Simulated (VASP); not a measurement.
# VCr2S4 (Cm) in VASP: single point with LDA+U

Aim: the single point of VCr2S4 with LDA+U.

Everything below comes from runs of VASP 6.6.1. Logs are shortened: lines on timing, memory, paths and dates and some standing lists are left out, and cuts for length are marked.

### Step 1. The cell of the first run

It takes space group Cm (No. 8, monoclinic). Conventional cell: a = 12.461 Å, b = 3.462 Å, c = 5.982 Å, α = 90.00°, β = 117.15°, γ = 90.00°. Within 3.2 Å of V (site symmetry m) lie 6 S at 2.38 to 2.54 Å and 3 Cr at 2.84 to 3.14 Å. Cr (site symmetry m) has 6 S at 2.33 to 2.53 Å and 1 Cr at 3.01 Å and 2 V at 3.14 Å within 3.2 Å. Cr (site symmetry m) has 6 S at 2.36 to 2.49 Å and 1 V at 2.84 Å and 1 Cr at 3.01 Å within 3.1 Å. Within 3.7 Å of S (site symmetry m) lie 4 Cr at 2.49 to 2.53 Å and 1 V at 2.53 Å and 12 S at 3.30 to 3.62 Å. Within 3.5 Å of S (site symmetry m) lie 3 Cr at 2.39 to 2.49 Å and 2 V at 2.54 Å and 12 S at 3.30 to 3.49 Å. S (site symmetry m) has 3 Cr at 2.34 to 2.41 Å and 1 V at 2.44 Å within 3.1 Å. S (site symmetry m) has 2 Cr at 2.33 to 2.36 Å and 2 V at 2.38 Å within 3.1 Å.

### Step 2. Single point, LDA+U, collinear spin, ferrimagnetic start

INCAR reads:

```
PREC = Accurate
ENCUT = 520
EDIFF = 1E-6
ISMEAR = -1
SIGMA = 0.1
LREAL = F
LASPH = T
NELM = 150
ALGO = Normal
ISIF = 2
LWAVE = F
LCHARG = T
ISPIN = 2
MAGMOM = 2.29 -3 -3.04 0.12 0.09 0.11 0.06
LORBIT = 11
LMAXMIX = 4
LDAU = T
LDAUTYPE = 2
LDAUL = 2 2 -1
LDAUU = 2.56 2.8 0
LDAUJ = 0 0 0
LDAUPRINT = 1
GGA = CA
LVHAR = T
NBANDS = 44
KPAR = 4
```

KPOINTS reads:

```
regular mesh
0
Gamma
  8 8 4
```

POSCAR reads:

```
VCr2S4
1.0
    6.2306674335     -1.7310375950      0.0000000000
    6.2306674335      1.7310375950      0.0000000000
   -2.7295989399      0.0000000000      5.3227001707
V Cr S
1 2 4
Direct
    0.7385963500      0.7385963500      0.7084139300
    0.2639222000      0.2639222000      0.2976594500
    0.9930994600      0.9930994600      0.9995094600
    0.6326465300      0.6326465300      0.9817750200
    0.3677454900      0.3677454900      0.0281668200
    0.8866303800      0.8866303800      0.5474589100
    0.1173590800      0.1173590800      0.4370164200
```

Potentials or basis: VASP PAW LDA potentials, release 64 (V_sv, Cr_pv, S).

On the command line:

```
> cat potpaw_LDA.64/V_sv/POTCAR potpaw_LDA.64/Cr_pv/POTCAR potpaw_LDA.64/S/POTCAR > POTCAR
> mpirun -np 4 vasp_std > vasp.out
```

OUTCAR:

```text
PREC = Accurate
   ENCUT = 520
   EDIFF = 1E-6
   ISMEAR = -1
   LREAL = F
   LASPH = T
   NELM = 150
   ISIF = 2
   ISPIN = 2
   LORBIT = 11
   GGA = CA

 ion  position               nearest neighbor table
   1  0.739  0.739  0.708-   7 2.38   7 2.38   6 2.44   4 2.53   5 2.54   5 2.54   3 2.84
   2  0.264  0.264  0.298-   7 2.33   6 2.34   6 2.34   5 2.49   4 2.53   4 2.53   3 3.01
   3  0.993  0.993  1.000-   7 2.36   5 2.39   5 2.39   6 2.41   4 2.49   4 2.49   1 2.84   2 3.01

   4  0.633  0.633  0.982-   3 2.49   3 2.49   1 2.53   2 2.53   2 2.53
   5  0.368  0.368  0.028-   3 2.39   3 2.39   2 2.49   1 2.54   1 2.54
   6  0.887  0.887  0.547-   2 2.34   2 2.34   3 2.41   1 2.44
   7  0.117  0.117  0.437-   2 2.33   3 2.36   1 2.38   1 2.38

  LATTYP: Found a base centered monoclinic cell.
 ALAT       =    12.4613348670
 B/A-ratio  =     0.2778253876
 C/A-ratio  =     0.4800282684
 COS(beta)  =    -0.4563178533

  Lattice vectors:

 A1 = (   6.2306674335,  -1.7310375950,   0.0000000000)
 A2 = (   6.2306674335,   1.7310375950,   0.0000000000)
 A3 = (  -2.7295989399,   0.0000000000,   5.3227001707)

Analysis of symmetry for initial positions (statically):
=====================================================================
 Subroutine PRICEL returns:
 Original cell was already a primitive cell.

 Routine SETGRP: Setting up the symmetry group for a
 base centered monoclinic supercell.

 Subroutine GETGRP returns: Found  2 space group operations
 (whereof  2 operations were pure point group operations)
 out of a pool of  4 trial point group operations.

The static configuration has the point symmetry C_1h.

Analysis of symmetry for dynamics (positions and initial velocities):
=====================================================================
 Subroutine PRICEL returns:
 Original cell was already a primitive cell.

 Routine SETGRP: Setting up the symmetry group for a
 base centered monoclinic supercell.

 Subroutine GETGRP returns: Found  2 space group operations
 (whereof  2 operations were pure point group operations)
 out of a pool of  4 trial point group operations.

The dynamic configuration has the point symmetry C_1h.

[... 257 lines left out ...]
  o =  0.4372  v =  0.0000  0.0000  0.0000  0.0000  0.0000  0.0000  0.0000  0.9869  0.1574 -0.0352      0.0000  0.0000  0.0000  0.0000  0.0000  0.0000  0.0000  0.0000  0.0000  0.0000
  o =  0.8782  v =  0.0000  0.0000  0.0000  0.0000  0.0000  0.0000  0.0000 -0.1354  0.9271  0.3495      0.0000  0.0000  0.0000  0.0000  0.0000  0.0000  0.0000  0.0000  0.0000  0.0000
  o =  0.8858  v =  0.0000  0.0000  0.0000  0.0000  0.0000  0.0938  0.9956  0.0000  0.0000  0.0000      0.0000  0.0000  0.0000  0.0000  0.0000  0.0000  0.0000  0.0000  0.0000  0.0000
  o =  0.8933  v =  0.0000  0.0000  0.0000  0.0000  0.0000  0.0000  0.0000  0.0876 -0.3401  0.9363      0.0000  0.0000  0.0000  0.0000  0.0000  0.0000  0.0000  0.0000  0.0000  0.0000

 number of electron      60.9999997 magnetization      -3.3710346

 Free energy of the ion-electron system (eV)
  ---------------------------------------------------
  ext. energy  EPLUGINS =         0.00000000
  ---------------------------------------------------
  free energy    TOTEN  =       -48.74421332 eV

  energy without entropy =      -48.66122846  energy(sigma->0) =      -48.70272089

 E-fermi :   7.1532     XC(G=0): -11.2489

 val. band max:        7.1485710946   @ k =  -0.2500   0.0000   0.2500
 cond. band min:       7.1534529577   @ k =   0.5000  -0.0000   0.0000
 fundamental gap:      0.0048818631
 Fermi energy:         7.1531892037

 spin component 1

 k-point     1 :       0.0000    0.0000    0.0000
  band No.  band energies     occupation
      1     -56.9580      1.00000
      2     -34.5627      1.00000
      3     -34.5092      1.00000
      4     -34.4792      1.00000
      5     -34.4216      1.00000
      6     -34.3820      1.00000
[... 2153 lines left out ...]
     41      10.5489      0.00000
     42      10.6287      0.00000

 [... further k-points ...]

 [bands above 42 left out]

------------------------ aborting loop because EDIFF is reached ----------------------------------------

  FORCE on cell =-STRESS in cart. coord.  units (eV):
  Direction    XX          YY          ZZ          XY          YZ          ZX
  --------------------------------------------------------------------------------------
  -------------------------------------------------------------------------------------
  Total       -2.6757736     -3.1432714     -2.9444171      0.0000000      0.0000000      0.0681961
  in kB      -37.3385005    -43.8620972    -41.0872278      0.0000000      0.0000000      0.9516280
  external PRESSURE =     -40.7626085 kB  Pullay stress =       0.0000000 kB

 VOLUME and BASIS-vectors are now :
 -----------------------------------------------------------------------------
  energy-cutoff  :      520.00
  volume of cell :      114.82
      direct lattice vectors                 reciprocal lattice vectors
     6.230667433 -1.731037595  0.000000000     0.080248225 -0.288844102  0.041153073
     6.230667433  1.731037595  0.000000000     0.080248225  0.288844102  0.041153073
    -2.729598940  0.000000000  5.322700171     0.000000000  0.000000000  0.187874569

 POSITION                                       TOTAL-FORCE (eV/Angst)
 -----------------------------------------------------------------------------------
      7.27021      0.00000      3.77067        -0.000868      0.000000      0.123379
      2.47633      0.00000      1.58435         0.052543      0.000000     -0.217416
      9.64708      0.00000      5.32009         0.198609      0.000000     -0.059500
      5.20377      0.00000      5.22569         0.036050      0.000000      0.094998
      4.50572      0.00000      0.14992        -0.198409      0.000000     -0.094837
      9.55425      0.00000      2.91396        -0.023082      0.000000      0.071723
      0.26957      0.00000      2.32611        -0.064843      0.000000      0.081655
 -----------------------------------------------------------------------------------
    total drift:                                0.001327     -0.000000      0.000336

  FREE ENERGIE OF THE ION-ELECTRON SYSTEM (eV)
  ---------------------------------------------------
  free  energy   TOTEN  =       -48.7442133159 eV

  energy  without entropy=      -48.6612284640  energy(sigma->0) =      -48.70272089

 total charge

# of ion       s       p       d       tot
------------------------------------------
    1        2.213   6.175   3.079  11.467
    2        0.282   6.279   4.120  10.681
    3        0.276   6.282   4.115  10.673
    4        1.324   2.394   0.000   3.718
    5        1.322   2.421   0.000   3.743
    6        1.334   2.406   0.000   3.740
    7        1.331   2.430   0.000   3.761
--------------------------------------------------
tot          8.082  28.386  11.314  47.782

 magnetization (x)

# of ion       s       p       d       tot
------------------------------------------
    1        0.014   0.015   2.147   2.176
    2       -0.024  -0.023  -2.857  -2.903
    3       -0.024  -0.022  -2.878  -2.924
    4        0.003   0.073   0.000   0.075
    5        0.003   0.059   0.000   0.062
    6        0.003   0.072   0.000   0.076
    7       -0.000   0.034   0.000   0.034
--------------------------------------------------
tot         -0.026   0.209  -3.588  -3.405
```

OSZICAR:

```text
N       E                     dE             d eps       ncg     rms          rms(c)
DAV:   1     0.700114263283E+03    0.70011E+03   -0.31172E+04 13920   0.140E+03
DAV:   2     0.699260319886E+01   -0.69312E+03   -0.66318E+03 13912   0.427E+02
DAV:   3    -0.506384519716E+02   -0.57631E+02   -0.55448E+02 17076   0.123E+02
[... 12 lines left out ...]
DAV:  16    -0.487441951258E+02   -0.32996E-04   -0.12918E-04 17880   0.645E-02    0.296E-02
DAV:  17    -0.487442087865E+02   -0.13661E-04   -0.32132E-05 16340   0.238E-02    0.175E-02
DAV:  18    -0.487442119886E+02   -0.32021E-05   -0.57730E-06 12276   0.118E-02    0.902E-03
DAV:  19    -0.487442130778E+02   -0.10893E-05   -0.19286E-06  9556   0.743E-03    0.422E-03
DAV:  20    -0.487442133159E+02   -0.23803E-06   -0.55267E-07  8260   0.375E-03
   1 F= -.48744213E+02 E0= -.48702721E+02  d E =-.829849E-01  mag=    -3.3711
```

It took 8.3 min on 4 MPI ranks of Intel Xeon Platinum 8259CL at 2.50GHz (Skylake/Cascade Lake), shared host; peak memory 0.69 GiB.

Results:

| Item | Value |
| --- | --- |
| Free energy | -48.7442 eV |
| Pressure | -4.1 GPa |
| Largest force | 0.224 eV/Å |
| Net moment | -3.37 μB per cell |
| Site moments | V +2.18; Cr -2.90, -2.92; S +0.07, +0.06, +0.08, +0.03 μB |
| Valence electrons inside the program's atomic spheres | V 11.47; Cr 10.68, 10.67; S 3.72, 3.74, 3.76 (each value once) |

Forces in eV/Å, atoms in the order of the input:
```
V   -0.001  0.000  0.123
Cr   0.053  0.000 -0.217
Cr   0.199  0.000 -0.059
S    0.036  0.000  0.095
S   -0.198  0.000 -0.095
S   -0.023  0.000  0.072
S   -0.065  0.000  0.082
```

Levels at points of the mesh, in eV from the Fermi level:
Spin up:
```tsv
k point	band 25	band 26	band 27	band 28	band 29	band 30	band 31	band 32	band 33	band 34
(0.00, 0.00, 0.00)	-1.22	-1.12	-0.98	-0.69	-0.52	0.73	0.96	1.13	1.80	1.84
(0.50, 0.00, 0.00)	-3.04	-2.68	-0.85	-0.39	0.00	1.01	1.33	1.59	1.99	2.18
(0.50, 0.50, 0.00)	-2.07	-2.06	-1.30	-0.67	-0.20	0.77	1.43	1.65	1.70	1.95
(0.00, 0.00, 0.50)	-2.45	-2.02	-1.30	-0.46	-0.22	0.79	1.26	1.31	1.96	1.99
(0.50, 0.00, 0.50)	-2.65	-2.49	-1.21	-0.94	-0.06	1.18	1.35	1.69	2.08	2.21
(0.50, 0.50, 0.50)	-2.01	-1.71	-1.27	-0.36	-0.08	0.61	1.02	1.31	1.92	2.16
```
Spin down:
| k point | band 28 | band 29 | band 30 | band 31 | band 32 | band 33 | band 34 | band 35 | band 36 | band 37 |
| --- | --- | --- | --- | --- | --- | --- | --- | --- | --- | --- |
| (0.00, 0.00, 0.00) | -1.83 | -1.77 | -0.98 | -0.96 | -0.65 | 0.04 | 0.57 | 1.32 | 1.35 | 2.00 |
| (0.50, 0.00, 0.00) | -2.38 | -2.16 | -2.01 | -1.94 | -1.37 | 0.20 | 0.51 | 0.86 | 1.83 | 2.51 |
| (0.50, 0.50, 0.00) | -2.47 | -2.31 | -1.75 | -1.52 | -1.33 | 0.85 | 0.89 | 1.51 | 1.68 | 2.14 |
| (0.00, 0.00, 0.50) | -2.07 | -1.98 | -1.67 | -1.48 | -0.90 | 0.20 | 0.44 | 1.20 | 1.73 | 1.80 |
| (0.50, 0.00, 0.50) | -2.34 | -2.19 | -2.12 | -2.02 | -1.28 | 0.48 | 0.79 | 1.00 | 1.74 | 2.41 |
| (0.50, 0.50, 0.50) | -2.22 | -1.82 | -1.40 | -1.17 | -1.12 | 0.51 | 0.55 | 1.13 | 1.77 | 2.06 |

Eigenvalues of the final occupation matrices:
| site | spin | trace | eigenvalues |
| --- | --- | --- | --- |
| site 1 d | 1 | 2.63 | 0.22 0.23 0.65 0.76 0.77 |
| site 1 d | 2 | 0.47 | 0.03 0.04 0.06 0.16 0.18 |
| site 2 d | 1 | 0.64 | 0.05 0.08 0.10 0.21 0.21 |
| site 2 d | 2 | 3.51 | 0.41 0.44 0.88 0.88 0.89 |
| site 3 d | 1 | 0.63 | 0.04 0.05 0.13 0.20 0.21 |
| site 3 d | 2 | 3.51 | 0.42 0.44 0.88 0.89 0.89 |

Caveat: the cell stands under tension. The state reached can hang on the start; a lower one may exist.
